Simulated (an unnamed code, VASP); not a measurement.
# AgCl (Chlorargyrite): VASP beside the unnamed code, part 2 of 2

Wanted: the spread between two codes on one cell, functional and k mesh. The cell is taken from a series of runs on this material, whose earlier steps may have relaxed, scaled, displaced or heated it; both programs get it as it stands.

VASP 6.6.1 and the unnamed code.

So far: Set-up; the unnamed code: zone-centre phonons, PBE.

## 3. VASP: zone-centre phonons, PBE

Level of this step: PBE; plane waves and PAW (Ag, Cl) (VASP).

The same cell, functional and mesh now go to VASP, with its own data sets.

Lines of VASP's logs that name or quote its potential files are left out.

The input, INCAR:

```
SYSTEM = AgCl
PREC = Accurate
ENCUT = 500
EDIFF = 1E-08
NELM = 120
ISMEAR = 0
SIGMA = 0.01
LREAL = .FALSE.
ALGO = Normal
GGA = PE
NBANDS = 15
LASPH = .TRUE.
LORBIT = 11
LWAVE = .FALSE.
LCHARG = .FALSE.
ISIF = 2
IBRION = 8
LEPSILON = .TRUE.
GGA_COMPAT = .FALSE.
EFERMI = MIDGAP
KPAR = 2
```

The input, POSCAR:

```
AgCl
1.0
   -2.7999537500      0.0000000000      2.7999537500
    0.0000000000      2.7999537500      2.7999537500
   -2.7999537500      2.7999537500      0.0000000000
Ag Cl
1 1
Direct
    0.0000000000      0.0000000000      0.0000000000
    0.5000000000      0.5000000000      0.5000000000
```

The input, KPOINTS:

```
Automatic mesh
0
Gamma
8 8 8
0 0 0
```

The projector-augmented-wave data sets are Ag and Cl (PBE family, release 64).

Started as:

```bash
> mpirun -np 2 vasp_std
```

Numbers of over 12 decimals in the logs are rounded to 6 here.

Log:

```text
[banner, memory and clock lines left out]
running    2 mpi-ranks, on    1 nodes
 distrk:  each k-point on    1 cores,    2 groups
 distr:  one band on    1 cores,    1 groups

 POSCAR found type information on POSCAR AgCl
 POSCAR found :  2 types and       2 ions
 LDA part: xc-table for (Slater+PW92), standard interpolation
 POSCAR, INCAR and KPOINTS ok, starting setup
 FFT: planning ... GRIDC
 FFT: planning ... GRID_SOFT
 FFT: planning ... GRID
 WAVECAR not read
 entering main loop
       N       E                     dE             d eps       ncg     rms          rms(c)
DAV:   1     0.100163645770E+03    0.10016E+03   -0.85700E+03   886   0.105E+03
DAV:   2    -0.152881003959E+01   -0.10169E+03   -0.94418E+02  1024   0.226E+02
DAV:   3    -0.556082066990E+01   -0.40320E+01   -0.40214E+01  1087   0.482E+01
DAV:   4    -0.558999585932E+01   -0.29175E-01   -0.29173E-01  1101   0.445E+00
DAV:   5    -0.559040496408E+01   -0.40910E-03   -0.40910E-03  1087   0.525E-01    0.568E+00
DAV:   6    -0.540552211515E+01    0.18488E+00   -0.27266E-01  1104   0.685E+00    0.369E+00
DAV:   7    -0.540156739386E+01    0.39547E-02   -0.97449E-02  1010   0.220E+00    0.191E+00
DAV:   8    -0.540093352956E+01    0.63386E-03   -0.50322E-03  1052   0.764E-01    0.294E-01
DAV:   9    -0.540101061696E+01   -0.77087E-04   -0.51479E-04  1150   0.310E-01    0.441E-02
DAV:  10    -0.540108444363E+01   -0.73827E-04   -0.11720E-04  1017   0.982E-02    0.345E-02
DAV:  11    -0.540108818657E+01   -0.37429E-05   -0.40768E-06  1108   0.151E-02    0.286E-03
DAV:  12    -0.540108823932E+01   -0.52741E-07   -0.28358E-07  1094   0.554E-03    0.173E-03
DAV:  13    -0.540108821725E+01    0.22061E-07   -0.12466E-07  1059   0.357E-03    0.124E-03
DAV:  14    -0.540108818815E+01    0.29106E-07   -0.11630E-08   936   0.780E-04    0.264E-04
DAV:  15    -0.540108819286E+01   -0.47157E-08   -0.70419E-10   659   0.221E-04
   1 F= -.54010882E+01 E0= -.54010882E+01  d E =0.000000E+00
 Linear response reoptimize wavefunctions to high precision
DAV:   1    -0.540108819584E+01   -0.29754E-08   -0.11655E-10   715   0.172E-04
DAV:   2    -0.540108819587E+01   -0.27967E-10   -0.40209E-11   596   0.491E-05
 Linear response G [H, r] |phi>, progress :
  Direction:   1
       N       E                     dE             d eps       ncg     rms
RMM:   1    -0.777328855732E+02   -0.77733E+02   -0.51651E+01  1890   0.679E+01
RMM:   2    -0.739962766268E+02    0.37366E+01   -0.27192E+00  1431   0.123E+01
RMM:   3    -0.740201804111E+02   -0.23904E-01   -0.37324E-02  1452   0.144E+00
RMM:   4    -0.740207295341E+02   -0.54912E-03   -0.71497E-04  1503   0.193E-01
RMM:   5    -0.740207440982E+02   -0.14564E-04   -0.19888E-05  1525   0.287E-02
RMM:   6    -0.740207444229E+02   -0.32468E-06   -0.55200E-06  1557   0.559E-03
RMM:   7    -0.740207444462E+02   -0.23340E-07   -0.55477E-06  1568   0.215E-03
RMM:   8    -0.740207444654E+02   -0.19238E-07   -0.69853E-06  1285   0.161E-03
RMM:   9    -0.740207444120E+02    0.53455E-07   -0.30632E-06   992   0.154E-03
RMM:  10    -0.740207444102E+02    0.18255E-08    0.15032E-05   944   0.154E-03
RMM:  11    -0.740207444251E+02   -0.14916E-07    0.12181E-04   905   0.153E-03
 Linear response G [H, r] |phi>, progress :
  Direction:   2
       N       E                     dE             d eps       ncg     rms
RMM:   1    -0.780704067401E+02   -0.78070E+02   -0.41631E+01  1923   0.693E+01
RMM:   2    -0.707608316481E+02    0.73096E+01   -0.34937E+00  1437   0.138E+01
RMM:   3    -0.707861440486E+02   -0.25312E-01   -0.39557E-02  1445   0.150E+00
RMM:   4    -0.707869486758E+02   -0.80463E-03   -0.37078E-04  1504   0.199E-01
RMM:   5    -0.707869971239E+02   -0.48448E-04    0.31276E-05  1526   0.295E-02
RMM:   6    -0.707870019773E+02   -0.48534E-05    0.20795E-06  1564   0.571E-03
RMM:   7    -0.707870024503E+02   -0.47297E-06   -0.16284E-06  1588   0.216E-03
RMM:   8    -0.707870030767E+02   -0.62642E-06   -0.11159E-06  1319   0.162E-03
RMM:   9    -0.707870027682E+02    0.30851E-06   -0.67053E-06  1009   0.155E-03
RMM:  10    -0.707870027578E+02    0.10366E-07   -0.18328E-05   979   0.155E-03
RMM:  11    -0.707870027448E+02    0.12968E-07   -0.88901E-05   925   0.154E-03
 Linear response G [H, r] |phi>, progress :
  Direction:   3
       N       E                     dE             d eps       ncg     rms
RMM:   1    -0.749621603639E+02   -0.74962E+02   -0.85403E+00  1792   0.680E+01
RMM:   2    -0.688838683640E+02    0.60783E+01   -0.31174E+00  1446   0.129E+01
RMM:   3    -0.689096525373E+02   -0.25784E-01   -0.46019E-02  1419   0.147E+00
RMM:   4    -0.689102457033E+02   -0.59317E-03   -0.86704E-04  1478   0.201E-01
RMM:   5    -0.689102610358E+02   -0.15332E-04   -0.27402E-05  1515   0.298E-02
RMM:   6    -0.689102614744E+02   -0.43861E-06   -0.93926E-06  1538   0.596E-03
RMM:   7    -0.689102616567E+02   -0.18237E-06    0.19702E-05  1493   0.239E-03
RMM:   8    -0.689102616195E+02    0.37240E-07    0.17011E-04  1238   0.186E-03
[...]
RMM:   1    -0.557582008514E+00   -0.55758E+00   -0.22929E+00  1804   0.349E+00
RMM:   2    -0.587767645570E+00   -0.30186E-01   -0.10054E-02  1427   0.635E-01
RMM:   3    -0.587930548185E+00   -0.16290E-03   -0.18207E-04  1433   0.796E-02
RMM:   4    -0.587933047297E+00   -0.24991E-05   -0.37150E-06  1467   0.117E-02
[...]
RMM:  12    -0.509485204381E+00    0.43602E-07    0.45263E-07  1476   0.780E-05    0.356E-06
 change of polarisation eV/A/(eV/A) component  1 :     0.961    -0.182     0.019
 dielectric tensor                  component  1 :     4.962    -0.752     0.079
 Linear response to external field, progress :
  Direction:   2
       N       E                     dE             d eps       ncg     rms          rms(c)
RMM:   1    -0.484832219203E+00   -0.48483E+00   -0.19220E+00  3581   0.329E+00
RMM:   2    -0.510010722485E+00   -0.25179E-01   -0.85756E-03  2925   0.587E-01    0.111E+00
RMM:   3    -0.489212514312E+00    0.20798E-01   -0.25125E-02  2783   0.811E-01    0.582E-01
RMM:   4    -0.498583586091E+00   -0.93711E-02   -0.14141E-02  2834   0.649E-01    0.193E-01
RMM:   5    -0.508410634914E+00   -0.98270E-02   -0.64239E-04  2882   0.185E-01    0.202E-02
RMM:   6    -0.508841274588E+00   -0.43064E-03   -0.30235E-05  2933   0.338E-02    0.971E-03
RMM:   7    -0.509381401647E+00   -0.54013E-03   -0.66818E-06  2900   0.182E-02    0.400E-03
RMM:   8    -0.509488716302E+00   -0.10731E-03   -0.86999E-07  2925   0.610E-03    0.129E-03
RMM:   9    -0.509485178123E+00    0.35382E-05   -0.18614E-07  3007   0.183E-03    0.201E-04
RMM:  10    -0.509485896545E+00   -0.71842E-06   -0.38902E-07  2998   0.551E-04    0.289E-05
RMM:  11    -0.509485302771E+00    0.59377E-06   -0.56370E-07  2150   0.100E-04    0.149E-05
RMM:  12    -0.509485266414E+00    0.36357E-07   -0.17060E-07  1455   0.775E-05    0.359E-06
 change of polarisation eV/A/(eV/A) component  2 :    -0.191     0.961     0.059
 dielectric tensor                  component  2 :    -0.787     4.962     0.243
 Linear response to external field, progress :
  Direction:   3
       N       E                     dE             d eps       ncg     rms          rms(c)
RMM:   1    -0.484346184023E+00   -0.48435E+00   -0.19171E+00  3593   0.330E+00
RMM:   2    -0.510007285297E+00   -0.25661E-01   -0.86737E-03  2922   0.592E-01    0.111E+00
RMM:   3    -0.489213395406E+00    0.20794E-01   -0.25073E-02  2793   0.810E-01    0.582E-01
RMM:   4    -0.498584823969E+00   -0.93714E-02   -0.14134E-02  2834   0.649E-01    0.193E-01
RMM:   5    -0.508412104653E+00   -0.98273E-02   -0.64318E-04  2877   0.185E-01    0.201E-02
RMM:   6    -0.508842576997E+00   -0.43047E-03   -0.30275E-05  2938   0.338E-02    0.968E-03
RMM:   7    -0.509381307506E+00   -0.53873E-03   -0.66475E-06  2896   0.182E-02    0.398E-03
RMM:   8    -0.509488543347E+00   -0.10724E-03   -0.83006E-07  2929   0.609E-03    0.128E-03
RMM:   9    -0.509485098309E+00    0.34450E-05   -0.96569E-09  2996   0.182E-03    0.203E-04
RMM:  10    -0.509485829654E+00   -0.73135E-06    0.72920E-07  3004   0.550E-04    0.288E-05
RMM:  11    -0.509485249634E+00    0.58002E-06    0.42260E-07  2169   0.101E-04    0.149E-05
RMM:  12    -0.509485211815E+00    0.37818E-07    0.37841E-07  1448   0.780E-05    0.350E-06
 change of polarisation eV/A/(eV/A) component  3 :    -0.106     0.051     0.961
 dielectric tensor                  component  3 :    -0.439     0.209     4.962
 Linear response DOF=           2
 Linear response progress:
  Degree of freedom:   1/  2
       N       E                     dE             d eps       ncg     rms          rms(c)
RMM:   1    -0.306558670808E+00   -0.30656E+00   -0.21296E-01  2755   0.365E+00
RMM:   2    -0.304235203471E+00    0.23235E-02   -0.20608E-03  2707   0.351E-01    0.510E-02
RMM:   3    -0.304074639910E+00    0.16056E-03   -0.46018E-05  3000   0.493E-02    0.320E-02
RMM:   4    -0.303898280064E+00    0.17636E-03   -0.99333E-06  2965   0.228E-02    0.562E-03
RMM:   5    -0.303868411713E+00    0.29868E-04   -0.27021E-07  3050   0.414E-03    0.139E-03
RMM:   6    -0.303863376463E+00    0.50353E-05   -0.67623E-08  2915   0.179E-03    0.266E-04
RMM:   7    -0.303865133333E+00   -0.17569E-05   -0.22388E-08  3060   0.655E-04    0.809E-05
RMM:   8    -0.303864647304E+00    0.48603E-06   -0.20994E-08  3155   0.234E-04    0.348E-05
RMM:   9    -0.303864467602E+00    0.17970E-06   -0.21011E-08  3090   0.116E-04    0.105E-05
RMM:  10    -0.303864368304E+00    0.99298E-07   -0.30817E-08  3238   0.921E-05    0.385E-06
RMM:  11    -0.303864323907E+00    0.44397E-07   -0.49551E-08  3148   0.871E-05    0.739E-07
RMM:  12    -0.303864334111E+00   -0.10204E-07   -0.40720E-08  2620   0.809E-05    0.114E-07
RMM:  13    -0.303864334746E+00   -0.63534E-09   -0.31580E-08  1816   0.803E-05    0.264E-08
 first order change of Fermi-energy   0.20443E-03
 force on displaced ion       1 direction 1 :  -0.851   0.000   0.000
 Born effective charge ion    1 direction 1 :   1.449   0.000   0.000
 Linear response progress:
  Degree of freedom:   2/  2
       N       E                     dE             d eps       ncg     rms          rms(c)
RMM:   1    -0.190983411356E+00   -0.19098E+00    0.44123E-02  4012   0.263E+00
RMM:   2    -0.190355978843E+00    0.62743E-03   -0.16114E-03  2733   0.293E-01    0.648E-02
RMM:   3    -0.190683344296E+00   -0.32737E-03   -0.44910E-05  2836   0.456E-02    0.348E-02
RMM:   4    -0.191060102736E+00   -0.37676E-03   -0.28054E-05  2839   0.316E-02    0.599E-03
RMM:   5    -0.191063828462E+00   -0.37257E-05   -0.19287E-06  2895   0.988E-03    0.338E-03
RMM:   6    -0.191066272529E+00   -0.24441E-05   -0.44858E-08  2880   0.126E-03    0.212E-03
RMM:   7    -0.191075012933E+00   -0.87404E-05   -0.12941E-07  2741   0.150E-03    0.182E-04
RMM:   8    -0.191073402506E+00    0.16104E-05   -0.16951E-08  2994   0.325E-04    0.129E-04
RMM:   9    -0.191071637070E+00    0.17654E-05   -0.14685E-08  2920   0.279E-04    0.708E-05
RMM:  10    -0.191071565568E+00    0.71503E-07    0.11446E-07  3030   0.134E-04    0.207E-05
RMM:  11    -0.191071707826E+00   -0.14226E-06    0.31733E-08  2939   0.103E-04    0.195E-06
RMM:  12    -0.191071719337E+00   -0.11511E-07    0.25927E-07  2833   0.938E-05    0.301E-06
RMM:  13    -0.191071704579E+00    0.14758E-07    0.22681E-07  2375   0.921E-05    0.376E-07
RMM:  14    -0.191071699578E+00    0.50003E-08    0.22251E-07  2016   0.918E-05    0.534E-07
RMM:  15    -0.191071701961E+00   -0.23823E-08    0.22583E-07  1200   0.914E-05    0.140E-07
RMM:  16    -0.191071703213E+00   -0.12524E-08    0.22732E-07  1105   0.914E-05    0.122E-08
 first order change of Fermi-energy  -0.23774E-03
 force on displaced ion       2 direction 1 :  -0.849   0.000   0.000
 Born effective charge ion    2 direction 1 :  -1.450   0.000   0.000
 Born effective charges drift removed
 Linear response finished
```

OUTCAR, selected parts (step 3):

```text
ion  position               nearest neighbor table
   1  0.000  0.000  0.000-   2 2.80   2 2.80   2 2.80   2 2.80   2 2.80   2 2.80
   2  0.500  0.500  0.500-   1 2.80   1 2.80   1 2.80   1 2.80   1 2.80   1 2.80

  LATTYP: Found a face centered cubic cell.
 ALAT       =     5.5999075000

 Subroutine GETGRP returns: Found 48 space group operations
 (whereof 48 operations were pure point group operations)

The static configuration has the point symmetry O_h .

 Found     29 irreducible k-points:

   k-points           NKPTS =     29   k-points in BZ     NKDIM =     29   number of bands    NBANDS=     15

   dimension x,y,z NGX =    30 NGY =   30 NGZ =   30
   dimension x,y,z NGXF=    60 NGYF=   60 NGZF=   60

   ENCUT  =  500.0 eV  36.75 Ry    6.06 a.u.   7.22  7.22  7.22*2*pi/ulx,y,z

   NELECT =      18.0000    total number of electrons

 k-points in reciprocal lattice and weights: Automatic mesh
   0.00000000  0.00000000  0.00000000       0.002
   0.12500000  0.00000000  0.00000000       0.016
   0.25000000  0.00000000  0.00000000       0.016
   0.37500000  0.00000000  0.00000000       0.016
   0.50000000  0.00000000  0.00000000       0.008
   0.12500000  0.12500000  0.00000000       0.012
   0.25000000  0.12500000  0.00000000       0.047
   0.37500000  0.12500000  0.00000000       0.047
   0.50000000  0.12500000  0.00000000       0.047
[...]
-0.37500000  0.50000000  0.12500000       0.023
  -0.25000000  0.50000000  0.25000000       0.012

 average (electrostatic) potential at core
       1 -73.4014       2 -91.7251

  Total        0.0386182      0.0386182      0.0386182     -0.0000000      0.0000000     -0.0000000
  in kB        1.4093529      1.4093529      1.4093529     -0.0000000      0.0000000     -0.0000000
  external PRESSURE =       1.4093529 kB  Pullay stress =       0.0000000 kB

  energy-cutoff  :      500.00
  volume of cell :       43.90
      direct lattice vectors                 reciprocal lattice vectors
    -2.799953750  0.000000000  2.799953750    -0.178574378 -0.178574378  0.178574378
     0.000000000  2.799953750  2.799953750     0.178574378  0.178574378  0.178574378
    -2.799953750  2.799953750  0.000000000    -0.178574378  0.178574378 -0.178574378

 POSITION                                       TOTAL-FORCE (eV/Angst)
 -----------------------------------------------------------------------------------
      0.00000      0.00000      0.00000         0.000000     -0.000000     -0.000000
     -2.79995      2.79995      2.79995        -0.000000      0.000000      0.000000
 -----------------------------------------------------------------------------------
    total drift:                               -0.000000     -0.000000      0.000000

 MACROSCOPIC STATIC DIELECTRIC TENSOR (including local field effects in DFT)
 ------------------------------------------------------
           4.961808     0.000000    -0.000000
          -0.000000     4.961808     0.000000
           0.000000    -0.000000     4.961808
 ------------------------------------------------------

 PIEZOELECTRIC TENSOR (including local field effects)  for field in x, y, z        (C/m^2)
          XX          YY          ZZ          XY          YZ          ZX
  --------------------------------------------------------------------------------
  x     0.00000     0.00000     0.00000     0.00000     0.00000     0.00000
  y     0.00000     0.00000     0.00000     0.00000     0.00000     0.00000
  z     0.00000     0.00000     0.00000     0.00000     0.00000     0.00000

 BORN EFFECTIVE CHARGES (including local field effects) (in |e|, cummulative output)
 ---------------------------------------------------------------------------------
 ion    1
    1     1.44949     0.00000     0.00000
    2     0.00000     1.44949     0.00000
    3     0.00000     0.00000     1.44949
 ion    2
    1    -1.44949     0.00000     0.00000
    2     0.00000    -1.44949     0.00000
    3     0.00000     0.00000    -1.44949

 Eigenvectors and eigenvalues of the dynamical matrix
 ----------------------------------------------------

   1 f  =    2.789067 THz    17.524224 2PiTHz   93.033258 cm-1    11.534649 meV
             X         Y         Z           dx          dy          dz
      0.000000  0.000000  0.000000     0.000000   -0.497848   -0.000000
     -2.799954  2.799954  2.799954    -0.000000    0.867265    0.000000

   2 f  =    2.789067 THz    17.524224 2PiTHz   93.033258 cm-1    11.534649 meV
             X         Y         Z           dx          dy          dz
      0.000000  0.000000  0.000000    -0.497848   -0.000000    0.000000
     -2.799954  2.799954  2.799954     0.867265    0.000000    0.000000

   3 f  =    2.789067 THz    17.524224 2PiTHz   93.033258 cm-1    11.534649 meV
             X         Y         Z           dx          dy          dz
      0.000000  0.000000  0.000000     0.000000    0.000000   -0.497848
     -2.799954  2.799954  2.799954     0.000000   -0.000000    0.867265

   4 f/i=    0.001565 THz     0.009833 2PiTHz    0.052199 cm-1     0.006472 meV
             X         Y         Z           dx          dy          dz
      0.000000  0.000000  0.000000     0.769553   -0.398527    0.033352
     -2.799954  2.799954  2.799954     0.441757   -0.228772    0.019146

   5 f/i=    0.001565 THz     0.009833 2PiTHz    0.052199 cm-1     0.006472 meV
             X         Y         Z           dx          dy          dz
      0.000000  0.000000  0.000000    -0.017660   -0.106121   -0.860566
     -2.799954  2.799954  2.799954    -0.010138   -0.060918   -0.494002

   6 f/i=    0.001565 THz     0.009833 2PiTHz    0.052199 cm-1     0.006472 meV
             X         Y         Z           dx          dy          dz
      0.000000  0.000000  0.000000     0.399530    0.762930   -0.102280
     -2.799954  2.799954  2.799954     0.229347    0.437955   -0.058713

 MACROSCOPIC STATIC DIELECTRIC TENSOR IONIC CONTRIBUTION
 ------------------------------------------------------
          10.189982     0.000000     0.000000
           0.000000    10.189982     0.000000
           0.000000     0.000000    10.189982
 ------------------------------------------------------

 ELASTIC MODULI CONTR FROM IONIC RELAXATION (kBar)
 Direction    XX          YY          ZZ          XY          YZ          ZX
 --------------------------------------------------------------------------------
 XX           0.0000      0.0000      0.0000      0.0000      0.0000      0.0000
 YY           0.0000      0.0000      0.0000      0.0000      0.0000      0.0000
 ZZ           0.0000      0.0000      0.0000      0.0000      0.0000      0.0000
 XY           0.0000      0.0000      0.0000      0.0000      0.0000      0.0000
 YZ           0.0000      0.0000      0.0000      0.0000      0.0000      0.0000
 ZX           0.0000      0.0000      0.0000      0.0000      0.0000      0.0000
 --------------------------------------------------------------------------------

 PIEZOELECTRIC TENSOR IONIC CONTR  for field in x, y, z        (C/m^2)
          XX          YY          ZZ          XY          YZ          ZX
  --------------------------------------------------------------------------------
  x     0.00000     0.00000     0.00000     0.00000     0.00000     0.00000
  y     0.00000     0.00000     0.00000     0.00000     0.00000     0.00000
  z     0.00000     0.00000     0.00000     0.00000     0.00000     0.00000
```

## 4. Differences

Known differences besides the potentials themselves: fixed occupations in the unnamed code, narrow Gaussian smearing in VASP; VASP's response is taken on the typed mesh, the unnamed code refines its own for the field response alone; the data sets hold 26 valence electrons in the unnamed code (on its default PAW (the set named soft_2) files) and 18 in VASP; the cutoff is 420 eV in the unnamed code and 500 eV in VASP. Total energies have different zeros and are not compared.

Compared:

```tsv
quantity	unnamed code	VASP	difference
ε∞ xx	5.00	4.96	+0.80 %
ε∞ yy	5.00	4.96	+0.80 %
ε∞ zz	5.00	4.96	+0.80 %
Born charge of Ag1 (mean of the diagonal) (e)	1.45	1.45	0.00
Born charge of Cl2 (mean of the diagonal) (e)	-1.45	-1.45	0.00
optical mode 1 to 3 (cm⁻¹)	94.9	93.0	+2.00 %
```

Modes are paired by rising frequency, not by their patterns, so a pair may set unlike modes beside each other; they are those without the splitting of longitudinal modes.

## 5. What came out

```yaml
r_m_s_difference_of_the_optical_zone_centre_modes_each_program_s_sorted_by_frequency_zone_centre_phonons_pbe: 1.9 cm⁻¹
difference_in_optical_mode_1_to_3_zone_centre_phonons_pbe: +2.0 %
```

What this shows: The r.m.s. difference of the optical zone-centre modes, each program's sorted by frequency is 1.9 cm⁻¹ (zone-centre phonons, PBE). The data sets hold unlike numbers of valence electrons (26 in the unnamed code and 18 in VASP), so part of the differences may come from the potentials. Among the rows given in per cent, the largest difference of the zone-centre phonons, PBE pair is in optical mode 1 to 3, +2.0 %. Such differences can come from data sets, numerical settings and the points named under the comparisons, not from the functional's error against experiment.

[Lines on the potential files, build, host, timing and source positions are cut from VASP's logs without a mark.]

[Logs are printed without paths, hosts, clocks, repeated set-up lines and the standing remarks that a program may print on its own settings, such as how far it seeks lower states.]

[Hosts, paths, dates, database ids (printed as entryN), source tags and the programs' standing remarks are cut or masked in the printed files.]

[VASP runs that did not converge can be left out without a line of their own.]
